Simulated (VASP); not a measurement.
# MnAs: structure and properties in VASP, part 4 of 12

Aim: relax MnAs with PBE + D3(BJ) + U, compute its properties on that cell and hold them against experiment. The start is a cell from a database of measured crystal structures.

VASP 6.6.1, plane waves and PAW; the level of theory is named at each step.

Still holding for the runs below: A U on the itinerant d states of such a compound is hard to justify; it moves the bands at the Fermi level and favours large moments.

So far, moment of the cell, from the last line of the log (μB): step 2 (magnetic order: ferromagnetic) 7.70.

The database entry behind the starting cell differs from later determinations by our own check (0.1 to 0.3 % short, probably kX units), so it need not match the best structure at ambient conditions.

## (5) Magnetic order: antiferromagnetic, q = (1/2, 1/2, 1/2)

Level of this step: PBE with D3(BJ), DFT+U (Mn d 3 eV), spin-polarised from an antiferromagnetic start; plane waves and PAW (Mn_pv, As) (VASP).

Next, a pattern with opposite moments, which needs a doubled cell; q is given in the reciprocal vectors of the primitive cell.

File INCAR:

```
SYSTEM = MnAs
PREC = Accurate
ENCUT = 400
EDIFF = 1E-06
NELM = 100
ISMEAR = 0
SIGMA = 0.05
LREAL = .FALSE.
ALGO = Normal
GGA = PE
IVDW = 12
NBANDS = 48
ISPIN = 2
MAGMOM = 4 -4 4 -4 0 0 0 0
LDAU = .TRUE.
LDAUTYPE = 2
LDAUL = 2 -1
LDAUU = 3 0
LDAUJ = 0 0
LDAUPRINT = 1
LASPH = .TRUE.
LMAXMIX = 4
LORBIT = 11
LWAVE = .FALSE.
LCHARG = .FALSE.
KPAR = 8
ISIF = 2
```

File POSCAR:

```
MnAs
1.0
    7.4200000000      0.0000000000      0.0000000000
    1.8550000000      3.2129542480      0.0000000000
    3.7100000000      0.0000000000      5.6910000000
Mn As
4 4
Direct
    0.0000000000      0.0000000000      0.0000000000
    0.5000000000      0.0000000000      0.0000000000
    0.7500000000      0.0000000000      0.5000000000
    0.2500000000      0.0000000000      0.5000000000
    0.7083333333      0.6666666667      0.2500000000
    0.2083333333      0.6666666667      0.2500000000
    0.7916666667      0.3333333333      0.7500000000
    0.2916666667      0.3333333333      0.7500000000
```

File KPOINTS:

```
Automatic mesh
0
Gamma
7 7 7
0 0 0
```

The projector-augmented-wave data sets are Mn_pv and As (PBE family, release 64).

Command:

```sh
> mpirun -np 8 vasp_std
```

Output:

```text
[... set-up lines as in an earlier step ...]
 entering main loop
       N       E                     dE             d eps       ncg     rms          rms(c)
DAV:   1     0.717461439812E+03    0.71746E+03   -0.33920E+04 14168   0.136E+03
DAV:   2     0.114524651494E+02   -0.70601E+03   -0.67783E+03 12680   0.421E+02
DAV:   3    -0.486440595634E+02   -0.60097E+02   -0.57825E+02 15752   0.126E+02
DAV:   4    -0.509214113023E+02   -0.22774E+01   -0.22662E+01 13872   0.225E+01
DAV:   5    -0.509563781677E+02   -0.34967E-01   -0.34957E-01 14592   0.336E+00    0.233E+01
DAV:   6    -0.505220157742E+02    0.43436E+00   -0.66852E+01 14840   0.688E+01    0.277E+01
DAV:   7    -0.486483164749E+02    0.18737E+01   -0.15332E+01 13120   0.350E+01    0.996E+00
DAV:   8    -0.488933989719E+02   -0.24508E+00   -0.18328E+00 15304   0.666E+00    0.597E+00
DAV:   9    -0.488183655440E+02    0.75033E-01   -0.21404E-01 15680   0.438E+00    0.255E+00
DAV:  10    -0.488692181714E+02   -0.50853E-01   -0.60691E-02 13776   0.184E+00    0.147E+00
DAV:  11    -0.488892091294E+02   -0.19991E-01   -0.27573E-02 15944   0.113E+00    0.372E-01
DAV:  12    -0.488907119497E+02   -0.15028E-02   -0.34559E-03 13184   0.317E-01    0.203E-01
DAV:  13    -0.488910825805E+02   -0.37063E-03   -0.51785E-04 15096   0.156E-01    0.533E-02
DAV:  14    -0.488910820830E+02    0.49742E-06   -0.14725E-04 13712   0.849E-02    0.448E-02
DAV:  15    -0.488910947302E+02   -0.12647E-04   -0.34634E-05 13752   0.441E-02    0.134E-02
DAV:  16    -0.488910959215E+02   -0.11913E-05   -0.20546E-06 10272   0.117E-02    0.458E-03
DAV:  17    -0.488910959319E+02   -0.10430E-07   -0.80539E-07  6568   0.476E-03
   1 F= -.51859715E+02 E0= -.51857824E+02  d E =-.378033E-02  mag=    -0.0000
```

Wall time 1.9 min (8 MPI ranks of AMD EPYC 7R43, shared host); peak memory 4 GiB.

From OUTCAR (step 5):

```text
   k-points           NKPTS =     64   k-points in BZ     NKDIM =     64   number of bands    NBANDS=     48

   ENCUT  =  400.0 eV  29.40 Ry    5.42 a.u.  12.10  6.05 11.08*2*pi/ulx,y,z

   NELECT =      72.0000    total number of electrons

atom =   1  type =  1  l = 2

 onsite density matrix

spin component  1

  0.8912 -0.0037  0.0026  0.0308  0.0043
 -0.0037  0.8731  0.0001  0.0045  0.0264
  0.0026  0.0001  0.9048 -0.0002 -0.0015
  0.0308  0.0045 -0.0002  0.8679 -0.0037
  0.0043  0.0264 -0.0015 -0.0037  0.8962

spin component  2

  0.0951 -0.0056 -0.0018 -0.0778  0.0057
 -0.0056  0.1593 -0.0003  0.0061 -0.0843
 -0.0018 -0.0003  0.0707  0.0005  0.0010
 -0.0778  0.0061  0.0005  0.1522 -0.0056
  0.0057 -0.0843  0.0010 -0.0056  0.1017

 occupancies and eigenvectors

  o =  0.0403  v =  0.0000  0.0000  0.0000  0.0000  0.0000  0.7126 -0.2832  0.0462  0.4905 -0.4114      0.0000  0.0000  0.0000  0.0000  0.0000  0.0000  0.0000  0.0000  0.0000  0.0000
  o =  0.0418  v =  0.0000  0.0000  0.0000  0.0000  0.0000 -0.4052 -0.5073 -0.0000 -0.2929 -0.7019      0.0000  0.0000  0.0000  0.0000  0.0000  0.0000  0.0000  0.0000  0.0000  0.0000
  o =  0.0708  v =  0.0000  0.0000  0.0000  0.0000  0.0000  0.0267 -0.0184 -0.9988  0.0318 -0.0154      0.0000  0.0000  0.0000  0.0000  0.0000  0.0000  0.0000  0.0000  0.0000  0.0000
  o =  0.2001  v =  0.0000  0.0000  0.0000  0.0000  0.0000  0.4914  0.4117 -0.0127 -0.7130 -0.2837      0.0000  0.0000  0.0000  0.0000  0.0000  0.0000  0.0000  0.0000  0.0000  0.0000
  o =  0.2260  v =  0.0000  0.0000  0.0000  0.0000  0.0000 -0.2929  0.7019  0.0000  0.4052 -0.5073      0.0000  0.0000  0.0000  0.0000  0.0000  0.0000  0.0000  0.0000  0.0000  0.0000
  o =  0.8420  v = -0.4999 -0.4080  0.0315  0.7067  0.2886  0.0000  0.0000  0.0000  0.0000  0.0000      0.0000  0.0000  0.0000  0.0000  0.0000  0.0000  0.0000  0.0000  0.0000  0.0000
  o =  0.8604  v =  0.2677 -0.7315  0.0000 -0.4223  0.4636  0.0000  0.0000  0.0000  0.0000  0.0000      0.0000  0.0000  0.0000  0.0000  0.0000  0.0000  0.0000  0.0000  0.0000  0.0000
  o =  0.9042  v =  0.1870 -0.0949 -0.9578  0.1643 -0.1080  0.0000  0.0000  0.0000  0.0000  0.0000      0.0000  0.0000  0.0000  0.0000  0.0000  0.0000  0.0000  0.0000  0.0000  0.0000
  o =  0.9127  v =  0.6820 -0.2730  0.2857  0.4729 -0.3938  0.0000  0.0000  0.0000  0.0000  0.0000      0.0000  0.0000  0.0000  0.0000  0.0000  0.0000  0.0000  0.0000  0.0000  0.0000
  o =  0.9140  v = -0.4223 -0.4636  0.0000 -0.2677 -0.7315  0.0000  0.0000  0.0000  0.0000  0.0000      0.0000  0.0000  0.0000  0.0000  0.0000  0.0000  0.0000  0.0000  0.0000  0.0000

atom =   2  type =  1  l = 2

 onsite density matrix

spin component  1

spin component  2

 occupancies and eigenvectors

  o =  0.0403  v =  0.7126 -0.2832  0.0462  0.4905 -0.4114  0.0000  0.0000  0.0000  0.0000  0.0000      0.0000  0.0000  0.0000  0.0000  0.0000  0.0000  0.0000  0.0000  0.0000  0.0000
  o =  0.0418  v = -0.4052 -0.5073 -0.0000 -0.2929 -0.7019  0.0000  0.0000  0.0000  0.0000  0.0000      0.0000  0.0000  0.0000  0.0000  0.0000  0.0000  0.0000  0.0000  0.0000  0.0000
  o =  0.0708  v =  0.0267 -0.0184 -0.9988  0.0318 -0.0154  0.0000  0.0000  0.0000  0.0000  0.0000      0.0000  0.0000  0.0000  0.0000  0.0000  0.0000  0.0000  0.0000  0.0000  0.0000
  o =  0.2001  v =  0.4914  0.4117 -0.0127 -0.7130 -0.2837  0.0000  0.0000  0.0000  0.0000  0.0000      0.0000  0.0000  0.0000  0.0000  0.0000  0.0000  0.0000  0.0000  0.0000  0.0000
  o =  0.2260  v = -0.2929  0.7019  0.0000  0.4052 -0.5073  0.0000  0.0000  0.0000  0.0000  0.0000      0.0000  0.0000  0.0000  0.0000  0.0000  0.0000  0.0000  0.0000  0.0000  0.0000
  o =  0.8420  v =  0.0000  0.0000  0.0000  0.0000  0.0000 -0.4999 -0.4080  0.0315  0.7067  0.2886      0.0000  0.0000  0.0000  0.0000  0.0000  0.0000  0.0000  0.0000  0.0000  0.0000
[...]
spin component  2

 occupancies and eigenvectors

  o =  0.0403  v =  0.7126  0.2832  0.0462 -0.4905 -0.4114  0.0000  0.0000  0.0000  0.0000  0.0000      0.0000  0.0000  0.0000  0.0000  0.0000  0.0000  0.0000  0.0000  0.0000  0.0000
  o =  0.0418  v = -0.4052  0.5073 -0.0000  0.2929 -0.7019  0.0000  0.0000  0.0000  0.0000  0.0000      0.0000  0.0000  0.0000  0.0000  0.0000  0.0000  0.0000  0.0000  0.0000  0.0000
  o =  0.0708  v =  0.0267  0.0184 -0.9988 -0.0318 -0.0154  0.0000  0.0000  0.0000  0.0000  0.0000      0.0000  0.0000  0.0000  0.0000  0.0000  0.0000  0.0000  0.0000  0.0000  0.0000
  o =  0.2001  v =  0.4914 -0.4117 -0.0127  0.7130 -0.2837  0.0000  0.0000  0.0000  0.0000  0.0000      0.0000  0.0000  0.0000  0.0000  0.0000  0.0000  0.0000  0.0000  0.0000  0.0000
  o =  0.2260  v = -0.2929 -0.7019  0.0000 -0.4052 -0.5073  0.0000  0.0000  0.0000  0.0000  0.0000      0.0000  0.0000  0.0000  0.0000  0.0000  0.0000  0.0000  0.0000  0.0000  0.0000
  o =  0.8420  v =  0.0000  0.0000  0.0000  0.0000  0.0000 -0.4999  0.4080  0.0315 -0.7067  0.2886      0.0000  0.0000  0.0000  0.0000  0.0000  0.0000  0.0000  0.0000  0.0000  0.0000
  o =  0.8604  v =  0.0000  0.0000  0.0000  0.0000  0.0000  0.2677  0.7315  0.0000  0.4223  0.4636      0.0000  0.0000  0.0000  0.0000  0.0000  0.0000  0.0000  0.0000  0.0000  0.0000
  o =  0.9042  v =  0.0000  0.0000  0.0000  0.0000  0.0000  0.1870  0.0949 -0.9578 -0.1643 -0.1080      0.0000  0.0000  0.0000  0.0000  0.0000  0.0000  0.0000  0.0000  0.0000  0.0000
  o =  0.9127  v =  0.0000  0.0000  0.0000  0.0000  0.0000  0.6820  0.2730  0.2857 -0.4729 -0.3938      0.0000  0.0000  0.0000  0.0000  0.0000  0.0000  0.0000  0.0000  0.0000  0.0000
  o =  0.9140  v =  0.0000  0.0000  0.0000  0.0000  0.0000 -0.4223  0.4636  0.0000  0.2677 -0.7315      0.0000  0.0000  0.0000  0.0000  0.0000  0.0000  0.0000  0.0000  0.0000  0.0000

 E-fermi :   6.8869

 spin component 1
 k-point     1 :       0.0000    0.0000    0.0000
  band No.  band energies     occupation
    ...
     29       3.7665      1.00000
     30       4.8270      1.00000
     31       4.8701      1.00000
     32       5.9401      1.00000
     33       6.0623      1.00000
     34       7.1930      0.00000
     35       7.4803      0.00000
     36       7.5049      0.00000
     37       7.5357      0.00000
     38       7.8794      0.00000
    ...

 k-point     2 :       0.1429    0.0000    0.0000
  band No.  band energies     occupation
    ...
     30       4.8138      1.00000
     31       4.8664      1.00000
     32       5.9016      1.00000
     33       5.9051      1.00000
     34       6.8287      0.95018
     35       6.9797      0.00436
     36       7.4359      0.00000
     37       7.6410      0.00000
     38       7.9215      0.00000
     39       8.3133      0.00000
    ...

 Edisp (eV)   -2.96862

  Total       2.92917     3.54919     5.71171     0.53695     0.00000    -0.00000
  in kB      34.59059    41.91240    67.44963     6.34088     0.00000    -0.00000
  external pressure =       47.98 kB  Pullay stress =        0.00 kB

 POSITION                                       TOTAL-FORCE (eV/Angst)
 -----------------------------------------------------------------------------------
      0.00000      0.00000      0.00000        -0.171188      0.098836     -0.162184
      3.71000      0.00000      0.00000        -0.171188      0.098836     -0.162184
      7.42000      0.00000      2.84550        -0.171188      0.098836      0.162184
      3.71000      0.00000      2.84550        -0.171188      0.098836      0.162184
      7.42000      2.14197      1.42275         0.172971     -0.099865      0.000000
      3.71000      2.14197      1.42275         0.172971     -0.099865      0.000000
      9.27500      1.07098      4.26825         0.169405     -0.097806      0.000000
      5.56500      1.07098      4.26825         0.169405     -0.097806      0.000000
 -----------------------------------------------------------------------------------
    total drift:                                0.000011     -0.000007      0.000001

  FREE ENERGIE OF THE ION-ELECTRON SYSTEM (eV)
  ---------------------------------------------------
  free  energy   TOTEN  =       -51.8597145549 eV

  energy  without entropy=      -51.8559342248  energy(sigma->0) =      -51.85782439

 magnetization (x)
# of ion       s       p       d       tot
------------------------------------------
    1        0.030   0.030   3.846   3.907
    2       -0.030  -0.030  -3.846  -3.907
    3        0.030   0.030   3.846   3.907
    4       -0.030  -0.030  -3.846  -3.907
    5        0.004  -0.090   0.004  -0.083
    6       -0.004   0.090  -0.004   0.083
    7        0.000   0.000   0.000   0.000
    8        0.000   0.000   0.000   0.000
--------------------------------------------------
tot          0.000   0.000   0.000   0.000

[... 15 further parts left out ...]
```

At this level the cell is under a pressure of 4.8 GPa, so at these settings it is away from equilibrium.

This step gave:

```yaml
scf_cycles: 17
irreducible_k_points: 64
symmetry_operations: 4
free_energy_toten: -51.8597 eV
energy_at_zero_smearing: -51.8578 eV
fermi_energy: 6.887 eV
pressure: 4.798 GPa
```

Spin moment in the PAW sphere by atom:

```csv
atom,spin moment in the PAW sphere (μB)
Mn1,3.91
Mn2,-3.91
Mn3,3.91
Mn4,-3.91
As5,-0.08
As6,0.08
As7,0.00
As8,0.00
```

Force by atom:

```csv
atom,x (eV/Å),y (eV/Å),z (eV/Å),size
Mn1,-0.171,0.099,-0.162,0.256
Mn2,-0.171,0.099,-0.162,0.256
Mn3,-0.171,0.099,0.162,0.256
Mn4,-0.171,0.099,0.162,0.256
As5,0.173,-0.100,0.000,0.200
As6,0.173,-0.100,0.000,0.200
As7,0.169,-0.098,0.000,0.196
As8,0.169,-0.098,0.000,0.196
```

The energy lies +58.1 meV an atom from the first pattern. The run ends antiferromagnetic with a largest moment of 3.91 μB, and the mesh shows no gap.

(Part 4 of 12 ends here.)

[Lines on the potential files, build, host, timing and source positions are cut from VASP's logs without a mark.]

[Logs are printed without paths, hosts, clocks, repeated set-up lines and the standing remarks that a program may print on its own settings, such as how far it seeks lower states.]

[Hosts, paths, dates, database ids (printed as entryN), source tags and the programs' standing remarks are cut or masked in the printed files.]

[A measured line is paired with the nearest computed mode of its activity, which favours agreement.]

[In band tables of VASP the shares of atoms and orbitals are scaled to a sum of 1 inside the atoms' spheres.]
